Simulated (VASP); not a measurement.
# CaZn3 (Fm-3m) in VASP: notebook

The runs below take CaZn3 through single point, with r2SCAN.

All numbers are computed with VASP 6.6.1; they aren't measurements. Logs are shortened: lines on timing, memory, paths and dates and some standing lists are left out, and cuts for length are marked.

## 1. The cell of the first run

It takes space group Fm-3m (No. 225, cubic). The conventional cell has a = 6.608 Å, b = 6.608 Å, c = 6.608 Å, α = 90.00°, β = 90.00°, γ = 90.00°. Ca (site symmetry m-3m) has 14 Zn at 2.86 to 3.30 Å within 3.8 Å. Zn (site symmetry m-3m) has 8 Zn at 2.86 Å and 6 Ca at 3.30 Å within 3.8 Å. Zn (site symmetry -43m) has 4 Ca at 2.86 Å and 10 Zn at 2.86 to 3.30 Å within 3.8 Å.

## 2. Single point, r2SCAN

POSCAR

```
CaZn3
1.0
    0.0000000000      3.3038566988      3.3038566988
    3.3038566988      0.0000000000      3.3038566988
    3.3038566988      3.3038566988      0.0000000000
Ca Zn
1 3
Direct
    0.5000000000      0.5000000000      0.5000000000
    0.0000000000      0.0000000000      0.0000000000
    0.2500000000      0.2500000000      0.2500000000
    0.7500000000      0.7500000000      0.7500000000
```

INCAR.step1

```
  PREC = Accurate
  ENCUT = 520
  ISMEAR = 0
  SIGMA = 0.1
  LREAL = False
  LASPH = True
  NELM = 100
  NBANDS = 31
  GGA = PE
  ALGO = Normal
  EDIFF = 1E-4
  LWAVE = True
  LCHARG = False
```

INCAR.step2

```
  PREC = Accurate
  ENCUT = 520
  EDIFF = 1E-7
  ISMEAR = 0
  SIGMA = 0.1
  LREAL = False
  LASPH = True
  NELM = 100
  ALGO = Normal
  ISIF = 2
  LWAVE = False
  LCHARG = False
  METAGGA = R2SCAN
  LMIXTAU = True
  NBANDS = 31
  ISTART = 1
```

KPOINTS

```
Automatic mesh
0
Gamma
  12 12 12
```

Potentials or basis: VASP PAW PBE potentials, release 64 (Ca_sv, Zn).

Launch:

```console
cat potpaw_PBE.64/Ca_sv/POTCAR potpaw_PBE.64/Zn/POTCAR > POTCAR
cp INCAR.step1 INCAR
mpirun -np 1 vasp_std > vasp.out
cp INCAR.step2 INCAR
mpirun -np 1 vasp_std > vasp.out
```

OUTCAR:

```text
PREC = Accurate
   ENCUT = 520
   EDIFF = 1E-7
   ISMEAR = 0
   LREAL = False
   LASPH = True
   NELM = 100
   ISIF = 2
   METAGGA = R2SCAN
   ISTART = 1

 ion  position               nearest neighbor table
   1  0.500  0.500  0.500-   3 2.86   3 2.86   3 2.86   3 2.86   4 2.86   4 2.86   4 2.86   4 2.86

   2  0.000  0.000  0.000-   4 2.86   4 2.86   4 2.86   3 2.86   4 2.86   3 2.86   3 2.86   3 2.86

   3  0.250  0.250  0.250-   2 2.86   2 2.86   2 2.86   1 2.86   2 2.86   1 2.86   1 2.86   1 2.86

   4  0.750  0.750  0.750-   1 2.86   1 2.86   1 2.86   1 2.86   2 2.86   2 2.86   2 2.86   2 2.86

  LATTYP: Found a face centered cubic cell.
 ALAT       =     6.6077133976

  Lattice vectors:

 A1 = (   0.0000000000,   3.3038566988,   3.3038566988)
 A2 = (   3.3038566988,   0.0000000000,   3.3038566988)
 A3 = (   3.3038566988,   3.3038566988,   0.0000000000)

Analysis of symmetry for initial positions (statically):
=====================================================================
 Subroutine PRICEL returns:
 Original cell was already a primitive cell.

 Routine SETGRP: Setting up the symmetry group for a
 face centered cubic supercell.

 Subroutine GETGRP returns: Found 48 space group operations
 (whereof 48 operations were pure point group operations)
 out of a pool of 48 trial point group operations.

The static configuration has the point symmetry O_h .

Analysis of symmetry for dynamics (positions and initial velocities):
=====================================================================
 Subroutine PRICEL returns:
 Original cell was already a primitive cell.

 Routine SETGRP: Setting up the symmetry group for a
 face centered cubic supercell.

 Subroutine GETGRP returns: Found 48 space group operations
 (whereof 48 operations were pure point group operations)
 out of a pool of 48 trial point group operations.

The dynamic configuration has the point symmetry O_h .

 Subroutine INISYM returns: Found 48 space group operations
 (whereof 48 operations are pure point group operations),
 and found     1 'primitive' translations

----------------------------------------------------------------------------------------

                                     Primitive cell

  volume of cell :      72.1263

  direct lattice vectors                    reciprocal lattice vectors
     0.000000000  3.303856699  3.303856699    -0.151338283  0.151338283  0.151338283
     3.303856699  0.000000000  3.303856699     0.151338283 -0.151338283  0.151338283
     3.303856699  3.303856699  0.000000000     0.151338283  0.151338283 -0.151338283

  length of vectors
     4.672358952  4.672358952  4.672358952     0.262125595  0.262125595  0.262125595

  position of ions in fractional coordinates (direct lattice)
     0.500000000  0.500000000  0.500000000
     0.000000000  0.000000000  0.000000000
     0.250000000  0.250000000  0.250000000
     0.750000000  0.750000000  0.750000000

  ion indices of the primitive-cell ions
   primitive index   ion index
                 1           1
                 2           2
                 3           3
                 4           4

----------------------------------------------------------------------------------------

 KPOINTS: Automatic mesh

Automatic generation of k-mesh.
 Grid dimensions read from file:
 generate k-points for:   12   12   12

 Generating k-lattice:

  Cartesian coordinates                     Fractional coordinates (reciprocal lattice)
    -0.012611524  0.012611524  0.012611524     0.083333333  0.000000000  0.000000000
     0.012611524 -0.012611524  0.012611524     0.000000000  0.083333333  0.000000000
     0.012611524  0.012611524 -0.012611524     0.000000000  0.000000000  0.083333333

  Length of vectors
     0.021843800  0.021843800  0.021843800

  Shift w.r.t. Gamma in fractional coordinates (k-lattice)
     0.000000000  0.000000000  0.000000000

 Subroutine IBZKPT returns following result:
 ===========================================

 Found     72 irreducible k-points:

 Following reciprocal coordinates:
            Coordinates               Weight
  0.000000  0.000000  0.000000      1.000000
  0.083333  0.000000  0.000000      8.000000
  0.166667  0.000000  0.000000      8.000000
  0.250000  0.000000  0.000000      8.000000
  0.333333  0.000000  0.000000      8.000000
  0.416667  0.000000  0.000000      8.000000
[... 16 lines left out ...]
  0.500000  0.166667  0.000000     24.000000
 -0.416667  0.166667  0.000000     24.000000
 [... further k-points ...]
   k-points           NKPTS =     72   k-points in BZ     NKDIM =     72   number of bands    NBANDS=     31
   number of dos      NEDOS =    301   number of ions     NIONS =      4
   total plane-waves  NPLWV =  46656
   dimension x,y,z NGX =    36 NGY =   36 NGZ =   36
   dimension x,y,z NGXF=    72 NGYF=   72 NGZF=   72
   ions per type =               1   3
   NGX,Y,Z   is equivalent  to a cutoff of  12.81, 12.81, 12.81 a.u.
   NGXF,Y,Z  is equivalent  to a cutoff of  25.62, 25.62, 25.62 a.u.
 SYSTEM =  unknown system
   PREC   = accura    normal or accurate (medium, high low for compatibility)
   ISTART =      1    job   : 0-new  1-cont  2-samecut
   ICHARG =      0    charge: 1-file 2-atom 10-const
   ISPIN  =      1    spin polarized calculation?
   LNONCOLLINEAR =      F non collinear calculations
   LSORBIT =      F    spin-orbit coupling
   LASPH  =      T    aspherical Exc in radial PAW
   ENCUT  =  520.0 eV  38.22 Ry    6.18 a.u.   8.69  8.69  8.69*2*pi/ulx,y,z
   NELM   =    100;   NELMIN=  2; NELMDL=  0     # of ELM steps
   EDIFF  = 0.1E-06   stopping-criterion for ELM
   LREAL  =      F    real-space projection
   EDIFFG = 0.1E-05   stopping-criterion for IOM
   NSW    =      0    number of steps for IOM
   IBRION =     -1    ionic relax: 0-MD 1-quasi-New 2-CG
   NFREE  =      0    steps in history (QN), initial steepest desc. (CG)
   ISIF   =      2    stress and relaxation
   ISYM   =      2    0-nonsym 1-usesym 2-fastsym
   POTIM  = 0.5000    time-step for ionic-motion
   TEBEG  =    0.0;   TEEND  =   0.0 temperature during run
   PSTRESS=    0.0 pullay stress
   NELECT =      46.0000    total number of electrons
   NUPDOWN=      -1.0000    fix difference up-down
   EMIN   =  10.00;   EMAX   =-10.00  energy-range for DOS
   EFERMI =   0.00;   METHOD = LEGACY
   ISMEAR =     0;   SIGMA  =   0.10  broadening in eV -4-tet -1-fermi 0-gaus
   EFERMI_NEDOS =   21; number of points for ismear=-14 and -15
   IALGO  =     38    algorithm
   IMIX   =      4    mixing-type and parameters
     AMIX     =   0.40;   BMIX     =  1.00
     AMIX_MAG =   1.60;   BMIX_MAG =  1.00
  volume/ion in A,a.u.               =      18.03       121.68
  Fermi-wavevector in a.u.,A,eV,Ry     =   1.409168  2.662942 27.017846  1.985756
  Thomas-Fermi vector in A             =   2.531252
   LORBIT       =      0    0 simple, 1 ext, 2 COOP (PROOUT), +10 PAW based schemes
   METAGGA = R2SCAN    functional components
   LHFCALC =     F    Hartree Fock is set to
   AEXX    =    0.0000 exact exchange contribution
   IVDW    =     0    specifies the selected vdW correction
   LEPSILON=     F    determine dielectric tensor
   LRPA    =     F    only Hartree local field effects (RPA)
 non-spin polarized calculation
 Gauss-broadening in eV      SIGMA  =   0.10
  energy-cutoff  :      520.00
  volume of cell :       72.13
 maximum number of plane-waves:      1964
   NGX = 17   NGY = 17   NGZ = 17

 number of electron      45.9999987 magnetization

 Free energy of the ion-electron system (eV)
  ---------------------------------------------------
  ext. energy  EPLUGINS =         0.00000000
  ---------------------------------------------------
  free energy    TOTEN  =       -34.28968865 eV

  energy without entropy =      -34.28222009  energy(sigma->0) =      -34.28595437

 E-fermi :   2.9195     XC(G=0): -11.6571

 val. band max:        2.9116255471   @ k =  -0.2500   0.2500   0.0000
 cond. band min:       2.9230206348   @ k =  -0.4167   0.4167   0.0833
 fundamental gap:      0.0113950877
 Fermi energy:         2.9194810442

 k-point     1 :       0.0000    0.0000    0.0000
  band No.  band energies     occupation
      1     -39.2689      2.00000
      2     -19.4966      2.00000
      3     -19.4966      2.00000
      4     -19.4965      2.00000
      5      -5.8115      2.00000
      6      -4.9376      2.00000
[... 23 lines left out ...]
     30       7.1126      0.00000
     31      10.0275      0.00000

 k-point     2 :       0.0833    0.0000    0.0000
  band No.  band energies     occupation
      1     -39.2688      2.00000
      2     -19.4995      2.00000
      3     -19.4970      2.00000
      4     -19.4969      2.00000
      5      -5.7298      2.00000
      6      -4.9259      2.00000
[... 23 lines left out ...]
     30       7.8546      0.00000
     31       9.4130      0.00000

 k-point     3 :       0.1667    0.0000    0.0000
  band No.  band energies     occupation
      1     -39.2685      2.00000
      2     -19.5072      2.00000
      3     -19.4979      2.00000
      4     -19.4979      2.00000
      5      -5.4935      2.00000
      6      -4.8923      2.00000
[... 23 lines left out ...]
     30       8.1932      0.00000
     31       9.2806      0.00000

 k-point     4 :       0.2500    0.0000    0.0000
  band No.  band energies     occupation
      1     -39.2680      2.00000
      2     -19.5177      2.00000
      3     -19.4992      2.00000
      4     -19.4992      2.00000
      5      -5.1459      2.00000
      6      -4.8409      2.00000
[... 23 lines left out ...]
     30       8.2769      0.00000
     31       9.0274      0.00000

 k-point     5 :       0.3333    0.0000    0.0000
  band No.  band energies     occupation
      1     -39.2675      2.00000
      2     -19.5281      2.00000
      3     -19.5006      2.00000
      4     -19.5005      2.00000
      5      -4.8716      2.00000
      6      -4.7798      2.00000
[... 23 lines left out ...]
     30       8.7843      0.00000
     31       9.6456      0.00000
[... 542 lines left out ...]
     30       8.4036      0.00000
     31       9.1696      0.00000

 k-point    22 :       0.4167    0.1667    0.0000
  band No.  band energies     occupation
      1     -39.2672      2.00000
      2     -19.5296      2.00000
      3     -19.5058      2.00000
      4     -19.5037      2.00000
      5      -4.8588      2.00000
      6      -4.7861      2.00000
[... 23 lines left out ...]
     30       9.1961      0.00000
     31       9.8354      0.00000

 k-point    23 :       0.5000    0.1667    0.0000
  band No.  band energies     occupation
      1     -39.2669      2.00000
      2     -19.5339      2.00000
      3     -19.5080      2.00000
      4     -19.5038      2.00000
      5      -4.8337      2.00000
      6      -4.7807      2.00000
[... 23 lines left out ...]
     30      10.1755      0.00000
     31      10.3357      0.00000

 k-point    24 :      -0.4167    0.1667    0.0000
  band No.  band energies     occupation
      1     -39.2669      2.00000
      2     -19.5342      2.00000
      3     -19.5092      2.00000
      4     -19.5031      2.00000
      5      -4.8226      2.00000
      6      -4.7988      2.00000
[... 23 lines left out ...]
     30       9.8547      0.00000
     31      10.5933      0.00000

 [... further k-points ...]
[... 5 lines left out ...]
  --------------------------------------------------------------------------------------
  -------------------------------------------------------------------------------------
  Total        0.1335377      0.1335377      0.1335377      0.0000000      0.0000000     -0.0000000
  in kB        2.9663388      2.9663388      2.9663388      0.0000000      0.0000000     -0.0000000
  external PRESSURE =       2.9663388 kB  Pullay stress =       0.0000000 kB

 VOLUME and BASIS-vectors are now :
 -----------------------------------------------------------------------------
  energy-cutoff  :      520.00
  volume of cell :       72.13
      direct lattice vectors                 reciprocal lattice vectors
     0.000000000  3.303856699  3.303856699    -0.151338283  0.151338283  0.151338283
     3.303856699  0.000000000  3.303856699     0.151338283 -0.151338283  0.151338283
     3.303856699  3.303856699  0.000000000     0.151338283  0.151338283 -0.151338283

 POSITION                                       TOTAL-FORCE (eV/Angst)
 -----------------------------------------------------------------------------------
      3.30386      3.30386      3.30386        -0.000000      0.000000     -0.000000
      0.00000      0.00000      0.00000        -0.000000      0.000000     -0.000000
      1.65193      1.65193      1.65193         0.000000      0.000000      0.000000
      4.95579      4.95579      4.95579        -0.000000     -0.000000     -0.000000
 -----------------------------------------------------------------------------------
    total drift:                                0.000000      0.000000      0.000000

  FREE ENERGIE OF THE ION-ELECTRON SYSTEM (eV)
  ---------------------------------------------------
  free  energy   TOTEN  =       -34.2896886515 eV

  energy  without entropy=      -34.2822200918  energy(sigma->0) =      -34.28595437
```

Run time: 19 min. Hardware: 1 thread of AMD EPYC 7R43 (Zen 3), shared host; peak memory 0.28 GiB.

What came out:

* Free energy: -34.2897 eV
* Pressure: 0.3 GPa
* Band gap on the k mesh: zero (band 23 reaches 3.79 eV, above the bottom of band 24 at 1.75 eV)

Caveat: the PAW data sets were made with another functional, which shifts forces and pressure a little.

(Continued in part 2 of 2.)
